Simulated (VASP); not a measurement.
# Ti3Ga (I4/mmm) in VASP: single point with r2SCAN

Aim: the single point of Ti3Ga with r2SCAN.

Program: VASP 6.6.1. These are calculated values, not measurements. Logs are shortened: lines on timing, memory, paths and dates and some standing lists are left out, and cuts for length are marked.

## (1) The cell of the first run

It takes space group I4/mmm (No. 139, tetragonal). Conventional cell: a = 3.904 Å, b = 3.904 Å, c = 8.527 Å, α = 90.00°, β = 90.00°, γ = 90.00°. Ti (site symmetry -4m2) has 8 Ti at 2.76 to 2.89 Å and 4 Ga at 2.89 Å within 3.6 Å. Ti (site symmetry 4/mmm) has 4 Ga at 2.76 Å and 8 Ti at 2.89 Å within 3.6 Å. Within 3.6 Å of Ga (site symmetry 4/mmm) lie 12 Ti at 2.76 to 2.89 Å.

## (2) Single point, r2SCAN

Contents of POSCAR:

```
Ti3Ga
1.0
   -1.9519883100      1.9519883100      4.2636477300
    1.9519883100     -1.9519883100      4.2636477300
    1.9519883100      1.9519883100     -4.2636477300
Ti Ga
3 1
Direct
    0.7500000000      0.2500000000      0.5000000000
    0.2500000000      0.7500000000      0.5000000000
    0.5000000000      0.5000000000      0.0000000000
    0.0000000000      0.0000000000      0.0000000000
```

Contents of INCAR.step1:

```
SYSTEM = Ti3Ga
PREC = Accurate
ENCUT = 550
ISMEAR = 0
SIGMA = 0.1
LREAL = .False.
LASPH = .True.
NELM = 120
NBANDS = 32
GGA = PE
ALGO = Normal
EDIFF = 1E-5
LWAVE = .True.
LCHARG = .False.
GGA_COMPAT = .False.
```

Contents of INCAR.step2:

```
SYSTEM = Ti3Ga
PREC = Accurate
ENCUT = 550
EDIFF = 1E-6
ISMEAR = 0
SIGMA = 0.1
LREAL = .False.
LASPH = .True.
NELM = 120
ALGO = Normal
ISIF = 2
LWAVE = .False.
LCHARG = .False.
METAGGA = R2SCAN
LMIXTAU = .True.
NBANDS = 32
ISTART = 1
GGA_COMPAT = .False.
```

Contents of KPOINTS:

```
Automatic mesh
0
Gamma
  6 6 6
  0 0 0
```

Potentials or basis: VASP PAW PBE potentials, release 64 (Ti_sv, Ga_d).

Run with:

```console
> cat potpaw_PBE.64/Ti_sv/POTCAR potpaw_PBE.64/Ga_d/POTCAR > POTCAR
> cp INCAR.step1 INCAR
> mpirun -np 1 vasp_std > vasp.out
> cp INCAR.step2 INCAR
> mpirun -np 1 vasp_std > vasp.out
```

OUTCAR:

```text
SYSTEM = Ti3Ga
   PREC = Accurate
   ENCUT = 550
   EDIFF = 1E-6
   ISMEAR = 0
   LREAL = .False.
   LASPH = .True.
   NELM = 120
   ISIF = 2
   METAGGA = R2SCAN
   ISTART = 1

 ion  position               nearest neighbor table
   1  0.750  0.250  0.500-   2 2.76   2 2.76   2 2.76   2 2.76   4 2.89   3 2.89   4 2.89   4 2.89
                             3 2.89   3 2.89   4 2.89   3 2.89
   2  0.250  0.750  0.500-   1 2.76   1 2.76   1 2.76   1 2.76   4 2.89   3 2.89   4 2.89   3 2.89
                             4 2.89   4 2.89   3 2.89   3 2.89
   3  0.500  0.500  0.000-   4 2.76   4 2.76   4 2.76   4 2.76   2 2.89   1 2.89   2 2.89   1 2.89
                             2 2.89   2 2.89   1 2.89   1 2.89
   4  0.000  0.000  0.000-   3 2.76   3 2.76   3 2.76   3 2.76   2 2.89   1 2.89   2 2.89   2 2.89
                             1 2.89   1 2.89   2 2.89   1 2.89

  LATTYP: Found a body centered tetragonal cell.
 ALAT       =     3.9039766200
 C/A-ratio  =     2.1842588443

  Lattice vectors:

 A1 = (  -1.9519883100,   1.9519883100,   4.2636477300)
 A2 = (   1.9519883100,  -1.9519883100,   4.2636477300)
 A3 = (   1.9519883100,   1.9519883100,  -4.2636477300)

Analysis of symmetry for initial positions (statically):
=====================================================================
 Subroutine PRICEL returns:
 Original cell was already a primitive cell.

 Routine SETGRP: Setting up the symmetry group for a
 body centered tetragonal supercell.

 Subroutine GETGRP returns: Found 16 space group operations
 (whereof 16 operations were pure point group operations)
 out of a pool of 16 trial point group operations.

The static configuration has the point symmetry D_4h.

Analysis of symmetry for dynamics (positions and initial velocities):
=====================================================================
 Subroutine PRICEL returns:
 Original cell was already a primitive cell.

 Routine SETGRP: Setting up the symmetry group for a
 body centered tetragonal supercell.

 Subroutine GETGRP returns: Found 16 space group operations
 (whereof 16 operations were pure point group operations)
 out of a pool of 16 trial point group operations.

The dynamic configuration has the point symmetry D_4h.

 Subroutine INISYM returns: Found 16 space group operations
 (whereof 16 operations are pure point group operations),
 and found     1 'primitive' translations

[... 98 lines left out ...]
   EDIFF  = 0.1E-05   stopping-criterion for ELM
   LREAL  =      F    real-space projection
   EDIFFG = 0.1E-04   stopping-criterion for IOM
   NSW    =      0    number of steps for IOM
   IBRION =     -1    ionic relax: 0-MD 1-quasi-New 2-CG
   NFREE  =      0    steps in history (QN), initial steepest desc. (CG)
   ISIF   =      2    stress and relaxation
   ISYM   =      2    0-nonsym 1-usesym 2-fastsym
   POTIM  = 0.5000    time-step for ionic-motion
   TEBEG  =    0.0;   TEEND  =   0.0 temperature during run
   PSTRESS=    0.0 pullay stress
   NELECT =      49.0000    total number of electrons
   NUPDOWN=      -1.0000    fix difference up-down
   EMIN   =  10.00;   EMAX   =-10.00  energy-range for DOS
   EFERMI =   0.00;   METHOD = LEGACY
   ISMEAR =     0;   SIGMA  =   0.10  broadening in eV -4-tet -1-fermi 0-gaus
   EFERMI_NEDOS =   21; number of points for ismear=-14 and -15
   IALGO  =     38    algorithm
   IMIX   =      4    mixing-type and parameters
     AMIX     =   0.40;   BMIX     =  1.00
     AMIX_MAG =   1.60;   BMIX_MAG =  1.00
  volume/ion in A,a.u.               =      16.25       109.63
  Fermi-wavevector in a.u.,A,eV,Ry     =   1.490076  2.815834 30.209356  2.220325
  Thomas-Fermi vector in A             =   2.602903
   LORBIT       =      0    0 simple, 1 ext, 2 COOP (PROOUT), +10 PAW based schemes
   METAGGA = R2SCAN    functional components
   LHFCALC =     F    Hartree Fock is set to
   AEXX    =    0.0000 exact exchange contribution
   IVDW    =     0    specifies the selected vdW correction
   LEPSILON=     F    determine dielectric tensor
   LRPA    =     F    only Hartree local field effects (RPA)
 non-spin polarized calculation
 Gauss-broadening in eV      SIGMA  =   0.10
  energy-cutoff  :      550.00
  volume of cell :       64.98
 maximum number of plane-waves:      1937
   NGX = 19   NGY = 19   NGZ = 19

 number of electron      49.0000008 magnetization

 Free energy of the ion-electron system (eV)
  ---------------------------------------------------
  ext. energy  EPLUGINS =         0.00000000
  ---------------------------------------------------
  free energy    TOTEN  =       -51.68239388 eV

  energy without entropy =      -51.66519849  energy(sigma->0) =      -51.67379619

 E-fermi :   8.3164     XC(G=0): -12.8343

 val. band max:        8.3155294468   @ k =   0.3333   0.1667   0.0000
 cond. band min:       8.3444145527   @ k =   0.1667  -0.0000   0.0000
 fundamental gap:      0.0288851058
 Fermi energy:         8.3163951177

 k-point     1 :       0.0000    0.0000    0.0000
  band No.  band energies     occupation
      1     -50.7140      2.00000
      2     -50.5748      2.00000
      3     -50.4671      2.00000
      4     -26.1189      2.00000
      5     -25.9952      2.00000
      6     -25.9952      2.00000
[... 829 lines left out ...]
     31      11.2549      0.00000
     32      11.4888      0.00000

 [... further k-points ...]

------------------------ aborting loop because EDIFF is reached ----------------------------------------

  FORCE on cell =-STRESS in cart. coord.  units (eV):
  Direction    XX          YY          ZZ          XY          YZ          ZX
  --------------------------------------------------------------------------------------
  -------------------------------------------------------------------------------------
  Total        0.0946234      0.0946234      0.3308690      0.0000000     -0.0000000      0.0000000
  in kB        2.3329923      2.3329923      8.1577599      0.0000000     -0.0000000      0.0000000
  external PRESSURE =       4.2745815 kB  Pullay stress =       0.0000000 kB

 VOLUME and BASIS-vectors are now :
 -----------------------------------------------------------------------------
  energy-cutoff  :      550.00
  volume of cell :       64.98
      direct lattice vectors                 reciprocal lattice vectors
    -1.951988310  1.951988310  4.263647730     0.000000000  0.256149075  0.117270476
     1.951988310 -1.951988310  4.263647730     0.256149075  0.000000000  0.117270476
     1.951988310  1.951988310 -4.263647730     0.256149075  0.256149075  0.000000000

 POSITION                                       TOTAL-FORCE (eV/Angst)
 -----------------------------------------------------------------------------------
      0.00000      1.95199      2.13182        -0.000000      0.000000      0.000000
      1.95199      0.00000      2.13182        -0.000000     -0.000000      0.000000
      0.00000      0.00000      4.26365         0.000000      0.000000     -0.000000
      0.00000      0.00000      0.00000         0.000000      0.000000     -0.000000
 -----------------------------------------------------------------------------------
    total drift:                               -0.000000     -0.000000      0.000000

  FREE ENERGIE OF THE ION-ELECTRON SYSTEM (eV)
  ---------------------------------------------------
  free  energy   TOTEN  =       -51.6823938790 eV

  energy  without entropy=      -51.6651984918  energy(sigma->0) =      -51.67379619
```

OUTCAR.step1:

```text
SYSTEM = Ti3Ga
   PREC = Accurate
   ENCUT = 550
   ISMEAR = 0
   LREAL = .False.
   LASPH = .True.
[... 1073 lines left out ...]
      1.95199      0.00000      2.13182         0.000000     -0.000000     -0.000000
      0.00000      0.00000      4.26365        -0.000000      0.000000      0.000000
      0.00000      0.00000      0.00000        -0.000000      0.000000      0.000000
 -----------------------------------------------------------------------------------
    total drift:                               -0.000000     -0.000000      0.000000

  FREE ENERGIE OF THE ION-ELECTRON SYSTEM (eV)
  ---------------------------------------------------
  free  energy   TOTEN  =       -27.6468567307 eV

  energy  without entropy=      -27.6252406101  energy(sigma->0) =      -27.63604867
```

Run time: 7.7 min. Hardware: 1 thread of Intel Xeon (Emerald Rapids), shared host; peak memory 0.28 GiB.

Results:

```
Free energy            : -51.6824 eV
Pressure               : 0.4 GPa
Band gap on the k mesh : zero (an odd number of electrons rules out a gap without spin polarisation)
```

Levels at points of the mesh, in eV from the Fermi level:
| k point | band 20 | band 21 | band 22 | band 23 | band 24 | band 25 | band 26 | band 27 | band 28 | band 29 |
| --- | --- | --- | --- | --- | --- | --- | --- | --- | --- | --- |
| (0.00, 0.00, 0.00) | -2.43 | -1.27 | -1.27 | -1.07 | -0.27 | 0.29 | 0.46 | 0.46 | 1.78 | 2.07 |
| (0.50, 0.00, 0.00) | -2.76 | -1.50 | -1.17 | -0.92 | -0.36 | 0.77 | 0.79 | 0.94 | 1.18 | 1.93 |
| (0.50, 0.50, 0.00) | -1.85 | -1.81 | -1.76 | -1.72 | -0.16 | 0.11 | 0.33 | 0.70 | 1.54 | 1.85 |
| (0.50, 0.50, 0.50) | -2.54 | -1.41 | -1.11 | -1.11 | -0.76 | 0.54 | 1.11 | 1.11 | 1.28 | 2.33 |

Caveat: the PAW data sets were made with another functional, which shifts forces and pressure a little.

The gap in the log of VASP goes by the Fermi energy; the results here count the filled bands.